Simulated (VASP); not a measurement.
# ScGa3 (Pm-3m) in VASP: single point with r2SCAN

Aim: the single point of ScGa3 with r2SCAN.

Everything below comes from runs of VASP 6.6.1. Logs are shortened: lines on timing, memory, paths and dates and some standing lists are left out, and cuts for length are marked.

## (1) The cell of the first run

Symmetry: Pm-3m, No. 221, cubic system. The conventional cell has a = 4.048 Å, b = 4.048 Å, c = 4.048 Å, α = 90.00°, β = 90.00°, γ = 90.00°. Sc (site symmetry m-3m) has 12 Ga at 2.86 Å within 3.8 Å. Within 3.8 Å of Ga (site symmetry 4/mmm) lie 4 Sc at 2.86 Å and 8 Ga at 2.86 Å.

## (2) Single point, r2SCAN

Input file POSCAR:

```
ScGa3
1.0
    4.0483515900      0.0000000000      0.0000000000
    0.0000000000      4.0483515900      0.0000000000
    0.0000000000      0.0000000000      4.0483515900
Sc Ga
1 3
Direct
    0.0000000000      0.0000000000      0.0000000000
    0.0000000000      0.5000000000      0.5000000000
    0.5000000000      0.0000000000      0.5000000000
    0.5000000000      0.5000000000      0.0000000000
```

Input file INCAR.step1:

```
SYSTEM = ScGa3
PREC = Accurate ; ENCUT = 520
ISMEAR = -1 ; SIGMA = 0.1
LREAL = .False. ; LASPH = .True.
NELM = 60 ; NBANDS = 33
GGA = PE ; ALGO = Normal
EDIFF = 1E-4 ; LWAVE = .True.
LCHARG = .False.
```

Input file INCAR.step2:

```
SYSTEM = ScGa3
PREC = Accurate ; ENCUT = 520
EDIFF = 1E-7 ; ISMEAR = -1
SIGMA = 0.1 ; LREAL = .False.
LASPH = .True. ; NELM = 60
ALGO = Normal ; ISIF = 2
LWAVE = .False. ; LCHARG = .False.
METAGGA = R2SCAN ; LMIXTAU = .True.
NBANDS = 33 ; ISTART = 1
```

Input file KPOINTS:

```
Automatic mesh
0
Gamma
  10 10 10
  0 0 0
```

Potentials or basis: VASP PAW PBE potentials, release 64 (Sc_sv, Ga_d).

Run with:

```sh
$ cat potpaw_PBE.64/Sc_sv/POTCAR potpaw_PBE.64/Ga_d/POTCAR > POTCAR
$ cp INCAR.step1 INCAR
$ mpirun -np 1 vasp_std > vasp.out
$ cp INCAR.step2 INCAR
$ mpirun -np 1 vasp_std > vasp.out
```

OUTCAR:

```text
SYSTEM = ScGa3
   PREC = Accurate
   ENCUT = 520
   EDIFF = 1E-7
   ISMEAR = -1
   LREAL = .False.
   LASPH = .True.
   NELM = 60
   ISIF = 2
   METAGGA = R2SCAN
   ISTART = 1

 ion  position               nearest neighbor table
   1  0.000  0.000  0.000-   2 2.86   3 2.86   4 2.86   2 2.86   3 2.86   2 2.86   4 2.86   2 2.86
                             3 2.86   4 2.86   3 2.86   4 2.86
   2  0.000  0.500  0.500-   1 2.86   3 2.86   4 2.86   1 2.86   4 2.86   1 2.86   3 2.86   1 2.86
                             3 2.86   4 2.86   4 2.86   3 2.86
   3  0.500  0.000  0.500-   1 2.86   2 2.86   4 2.86   1 2.86   4 2.86   2 2.86   4 2.86   4 2.86
                             1 2.86   2 2.86   1 2.86   2 2.86
   4  0.500  0.500  0.000-   1 2.86   2 2.86   3 2.86   2 2.86   3 2.86   1 2.86   3 2.86   3 2.86
                             1 2.86   2 2.86   2 2.86   1 2.86

  LATTYP: Found a simple cubic cell.
 ALAT       =     4.0483515900

  Lattice vectors:

 A1 = (   4.0483515900,   0.0000000000,   0.0000000000)
 A2 = (   0.0000000000,   4.0483515900,   0.0000000000)
 A3 = (   0.0000000000,   0.0000000000,   4.0483515900)

Analysis of symmetry for initial positions (statically):
=====================================================================
 Subroutine PRICEL returns:
 Original cell was already a primitive cell.

 Routine SETGRP: Setting up the symmetry group for a
 simple cubic supercell.

 Subroutine GETGRP returns: Found 48 space group operations
 (whereof 48 operations were pure point group operations)
 out of a pool of 48 trial point group operations.

The static configuration has the point symmetry O_h .

Analysis of symmetry for dynamics (positions and initial velocities):
=====================================================================
 Subroutine PRICEL returns:
 Original cell was already a primitive cell.

 Routine SETGRP: Setting up the symmetry group for a
 simple cubic supercell.

 Subroutine GETGRP returns: Found 48 space group operations
 (whereof 48 operations were pure point group operations)
 out of a pool of 48 trial point group operations.

The dynamic configuration has the point symmetry O_h .

 Subroutine INISYM returns: Found 48 space group operations
 (whereof 48 operations are pure point group operations),
 and found     1 'primitive' translations

----------------------------------------------------------------------------------------

                                     Primitive cell

  volume of cell :      66.3490

  direct lattice vectors                    reciprocal lattice vectors
     4.048351590  0.000000000  0.000000000     0.247014119  0.000000000  0.000000000
     0.000000000  4.048351590  0.000000000     0.000000000  0.247014119  0.000000000
     0.000000000  0.000000000  4.048351590     0.000000000  0.000000000  0.247014119

  length of vectors
     4.048351590  4.048351590  4.048351590     0.247014119  0.247014119  0.247014119

  position of ions in fractional coordinates (direct lattice)
     0.000000000  0.000000000  0.000000000
     0.000000000  0.500000000  0.500000000
     0.500000000  0.000000000  0.500000000
     0.500000000  0.500000000  0.000000000

  ion indices of the primitive-cell ions
   primitive index   ion index
                 1           1
                 2           2
                 3           3
                 4           4

----------------------------------------------------------------------------------------

 KPOINTS: Automatic mesh

Automatic generation of k-mesh.
 Grid dimensions read from file:
 generate k-points for:   10   10   10

 Generating k-lattice:

  Cartesian coordinates                     Fractional coordinates (reciprocal lattice)
     0.024701412  0.000000000  0.000000000     0.100000000  0.000000000  0.000000000
     0.000000000  0.024701412  0.000000000     0.000000000  0.100000000  0.000000000
     0.000000000  0.000000000  0.024701412     0.000000000  0.000000000  0.100000000

  Length of vectors
     0.024701412  0.024701412  0.024701412

  Shift w.r.t. Gamma in fractional coordinates (k-lattice)
     0.000000000  0.000000000  0.000000000

 Subroutine IBZKPT returns following result:
 ===========================================

 Found     56 irreducible k-points:

 Following reciprocal coordinates:
            Coordinates               Weight
  0.000000  0.000000  0.000000      1.000000
  0.100000  0.000000  0.000000      6.000000
  0.200000  0.000000  0.000000      6.000000
  0.300000  0.000000  0.000000      6.000000
  0.400000  0.000000  0.000000      6.000000
  0.500000  0.000000  0.000000      3.000000
[... 16 lines left out ...]
  0.200000  0.100000  0.100000     24.000000
  0.300000  0.100000  0.100000     24.000000
 [... further k-points ...]
   k-points           NKPTS =     56   k-points in BZ     NKDIM =     56   number of bands    NBANDS=     33
   number of dos      NEDOS =    301   number of ions     NIONS =      4
   total plane-waves  NPLWV =  27000
   dimension x,y,z NGX =    30 NGY =   30 NGZ =   30
   dimension x,y,z NGXF=    60 NGYF=   60 NGZF=   60
   ions per type =               1   3
   NGX,Y,Z   is equivalent  to a cutoff of  12.32, 12.32, 12.32 a.u.
   NGXF,Y,Z  is equivalent  to a cutoff of  24.64, 24.64, 24.64 a.u.
 SYSTEM =  ScGa3
   PREC   = accura    normal or accurate (medium, high low for compatibility)
   ISTART =      1    job   : 0-new  1-cont  2-samecut
   ICHARG =      0    charge: 1-file 2-atom 10-const
   ISPIN  =      1    spin polarized calculation?
   LNONCOLLINEAR =      F non collinear calculations
   LSORBIT =      F    spin-orbit coupling
   LASPH  =      T    aspherical Exc in radial PAW
   ENCUT  =  520.0 eV  38.22 Ry    6.18 a.u.   7.53  7.53  7.53*2*pi/ulx,y,z
   NELM   =     60;   NELMIN=  2; NELMDL=  0     # of ELM steps
   EDIFF  = 0.1E-06   stopping-criterion for ELM
   LREAL  =      F    real-space projection
   EDIFFG = 0.1E-05   stopping-criterion for IOM
   NSW    =      0    number of steps for IOM
   IBRION =     -1    ionic relax: 0-MD 1-quasi-New 2-CG
   NFREE  =      0    steps in history (QN), initial steepest desc. (CG)
   ISIF   =      2    stress and relaxation
   ISYM   =      2    0-nonsym 1-usesym 2-fastsym
   POTIM  = 0.5000    time-step for ionic-motion
   TEBEG  =    0.0;   TEEND  =   0.0 temperature during run
   PSTRESS=    0.0 pullay stress
   NELECT =      50.0000    total number of electrons
   NUPDOWN=      -1.0000    fix difference up-down
   EMIN   =  10.00;   EMAX   =-10.00  energy-range for DOS
   EFERMI =   0.00;   METHOD = LEGACY
   ISMEAR =    -1;   SIGMA  =   0.10  broadening in eV -4-tet -1-fermi 0-gaus
   EFERMI_NEDOS =   21; number of points for ismear=-14 and -15
   IALGO  =     38    algorithm
   IMIX   =      4    mixing-type and parameters
     AMIX     =   0.40;   BMIX     =  1.00
     AMIX_MAG =   1.60;   BMIX_MAG =  1.00
  volume/ion in A,a.u.               =      16.59       111.94
  Fermi-wavevector in a.u.,A,eV,Ry     =   1.489772  2.815262 30.197069  2.219422
  Thomas-Fermi vector in A             =   2.602639
   LORBIT       =      0    0 simple, 1 ext, 2 COOP (PROOUT), +10 PAW based schemes
   METAGGA = R2SCAN    functional components
   LHFCALC =     F    Hartree Fock is set to
   AEXX    =    0.0000 exact exchange contribution
   IVDW    =     0    specifies the selected vdW correction
   LEPSILON=     F    determine dielectric tensor
   LRPA    =     F    only Hartree local field effects (RPA)
 non-spin polarized calculation
  energy-cutoff  :      520.00
  volume of cell :       66.35
 maximum number of plane-waves:      1808
   NGX = 15   NGY = 15   NGZ = 15

 number of electron      50.0000062 magnetization

 Free energy of the ion-electron system (eV)
  ---------------------------------------------------
  ext. energy  EPLUGINS =         0.00000000
  ---------------------------------------------------
  free energy    TOTEN  =       -47.77906205 eV

  energy without entropy =      -47.73305034  energy(sigma->0) =      -47.75605620

 E-fermi :   6.8142     XC(G=0): -12.8120

 val. band max:        6.8054664672   @ k =   0.3000   0.3000   0.0000
 cond. band min:       6.8306239559   @ k =   0.5000   0.1000   0.1000
 fundamental gap:      0.0251574887
 Fermi energy:         6.8141919163

 k-point     1 :       0.0000    0.0000    0.0000
  band No.  band energies     occupation
      1     -44.6132      2.00000
      2     -22.3379      2.00000
      3     -22.3379      2.00000
      4     -22.3379      2.00000
      5      -9.0219      2.00000
      6      -9.0042      2.00000
[... 25 lines left out ...]
     32      12.0323      0.00000
     33      12.0323      0.00000

 k-point     2 :       0.1000    0.0000    0.0000
  band No.  band energies     occupation
      1     -44.6131      2.00000
      2     -22.3418      2.00000
      3     -22.3378      2.00000
      4     -22.3378      2.00000
      5      -9.0123      2.00000
      6      -9.0012      2.00000
[... 25 lines left out ...]
     32      12.1806      0.00000
     33      12.1808      0.00000

 k-point     3 :       0.2000    0.0000    0.0000
  band No.  band energies     occupation
      1     -44.6127      2.00000
      2     -22.3520      2.00000
      3     -22.3374      2.00000
      4     -22.3374      2.00000
      5      -8.9931      2.00000
      6      -8.9854      2.00000
[... 25 lines left out ...]
     32      12.2821      0.00000
     33      12.2821      0.00000

 k-point     4 :       0.3000    0.0000    0.0000
  band No.  band energies     occupation
      1     -44.6122      2.00000
      2     -22.3645      2.00000
      3     -22.3369      2.00000
      4     -22.3369      2.00000
      5      -8.9824      2.00000
      6      -8.9472      2.00000
[... 673 lines left out ...]
     32      12.3647      0.00000
     33      12.8028      0.00000

 k-point    23 :       0.2000    0.1000    0.1000
  band No.  band energies     occupation
      1     -44.6124      2.00000
      2     -22.3515      2.00000
      3     -22.3412      2.00000
      4     -22.3405      2.00000
      5      -8.9857      2.00000
      6      -8.9665      2.00000
[... 25 lines left out ...]
     32      12.4761      0.00000
     33      12.6758      0.00000

 k-point    24 :       0.3000    0.1000    0.1000
  band No.  band energies     occupation
      1     -44.6119      2.00000
      2     -22.3636      2.00000
      3     -22.3406      2.00000
      4     -22.3398      2.00000
      5      -8.9694      2.00000
      6      -8.9385      2.00000
[... 25 lines left out ...]
     32      11.9915      0.00000
     33      13.1068      0.00000

 [... further k-points ...]

------------------------ aborting loop because EDIFF is reached ----------------------------------------

  FORCE on cell =-STRESS in cart. coord.  units (eV):
  Direction    XX          YY          ZZ          XY          YZ          ZX
  --------------------------------------------------------------------------------------
  -------------------------------------------------------------------------------------
  Total        0.8250636      0.8250636      0.8250636      0.0000000      0.0000000     -0.0000000
  in kB       19.9233946     19.9233946     19.9233946      0.0000000      0.0000000     -0.0000000
  external PRESSURE =      19.9233946 kB  Pullay stress =       0.0000000 kB

 VOLUME and BASIS-vectors are now :
 -----------------------------------------------------------------------------
  energy-cutoff  :      520.00
  volume of cell :       66.35
      direct lattice vectors                 reciprocal lattice vectors
     4.048351590  0.000000000  0.000000000     0.247014119  0.000000000  0.000000000
     0.000000000  4.048351590  0.000000000     0.000000000  0.247014119  0.000000000
     0.000000000  0.000000000  4.048351590     0.000000000  0.000000000  0.247014119

 POSITION                                       TOTAL-FORCE (eV/Angst)
 -----------------------------------------------------------------------------------
      0.00000      0.00000      0.00000         0.000000      0.000000      0.000000
      0.00000      2.02418      2.02418         0.000000      0.000000      0.000000
      2.02418      0.00000      2.02418         0.000000      0.000000      0.000000
      2.02418      2.02418      0.00000         0.000000      0.000000      0.000000
 -----------------------------------------------------------------------------------
    total drift:                                0.000000      0.000000     -0.000000

  FREE ENERGIE OF THE ION-ELECTRON SYSTEM (eV)
  ---------------------------------------------------
  free  energy   TOTEN  =       -47.7790620492 eV

  energy  without entropy=      -47.7330503410  energy(sigma->0) =      -47.75605620
```

It took 10 min on 1 thread of Intel Xeon 8259CL, shared host; peak memory 0.24 GiB.

What came out:

```
Free energy            : -47.7791 eV
Pressure               : 2.0 GPa
Band gap on the k mesh : zero (bands 25 and 26 overlap by 3.96 eV)
```

Caveat: the PAW data sets were made with another functional, which shifts forces and pressure a little.

The gap in the log of VASP goes by the Fermi energy; the results here count the filled bands.